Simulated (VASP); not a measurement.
A run of VASP 6.6.1:

Contents of INCAR:

```
ALGO = Fast
EDIFF = 1E-6
ENCUT = 520
GGA = PE
ISIF = 2
ISMEAR = 0
LASPH = T
LCHARG = T
LELF = T
LREAL = F
LVHAR = T
LWAVE = F
NBANDS = 28
NELM = 100
PREC = Accurate
SIGMA = 0.1
```

The input KPOINTS:

```
k-points
0
Gamma
  8 8 8
```

File POSCAR:

```
Rb3Cd
1.0
    0.0000000000      4.8707798038      4.8707798038
    4.8707798038      0.0000000000      4.8707798038
    4.8707798038      4.8707798038      0.0000000000
Rb Cd
3 1
Direct
    0.2500000000      0.2500000000      0.2500000000
    0.7500000000      0.7500000000      0.7500000000
    0.5000000000      0.5000000000      0.5000000000
    0.0000000000      0.0000000000      0.0000000000
```

Potentials or basis: VASP PAW PBE potentials, release 64 (Rb_sv, Cd).

Run with:

```console
$ cat potpaw_PBE.64/Rb_sv/POTCAR potpaw_PBE.64/Cd/POTCAR > POTCAR
$ mpirun -np 1 vasp_std > vasp.out
```

Hardware: 1 thread of Intel(R) Xeon(R) 6975P-C (Granite Rapids) (shared host).

**Question.** Estimate the wall time of this run.

**Answer.** It took 2.3 min on 1 thread of Intel(R) Xeon(R) 6975P-C (Granite Rapids), with other jobs on the host, peak memory 0.48 GiB. Counts: scf iterations 14, k points 29.
